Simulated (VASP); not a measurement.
The cell holds one Pd (fcc) (100) slab, with vacuum along c, ions free to move until forces fall under 0.03 eV/Å, no reconstruction beyond this cell, dipole correction on.

Here is the system:

```
Pd
1.0
    2.78821     0.00000     0.00000
    0.00000     2.78821     0.00000
    0.00000     0.00000    30.97733
Pd
8
Direct
  0.00000   0.50000   0.27800
  0.50000   0.00000   0.34081
  0.00000   0.50000   0.40423
  0.50000   0.00000   0.46814
  0.00000   0.50000   0.53186
  0.50000   0.00000   0.59577
  0.00000   0.50000   0.65919
  0.50000   0.00000   0.72200
```

Computed with PBE GGA, VASP's PBE PAW potentials (set 64) (plane waves; VASP). Settings: 400 eV cut-off, 10×10×1 Γ-centred mesh, first-order Methfessel-Paxton smearing of 0.10 eV, potentials Pd.

Slab and bulk use different k-meshes, so the surface energy is good to a few per cent at best.

**Question.** Predict its surface energy, work function, band gap (on the k-mesh).

**Answer.** 
```json
{
 "surface_energy": "1.52 J/m^2",
 "work_function": "5.11 eV",
 "band gap (on the k-mesh)": "none (metal, semimetal or under 0.01 eV)"
}
```

Measured: work function 5.48 eV (computed value off by -0.37 eV), as given by Abhirup Patra et al., Proceedings of the National Academy of Sciences (2017), arXiv:1702.08515.

The cell is a thin slab with vacuum, built from Pd (fcc): (100) face.
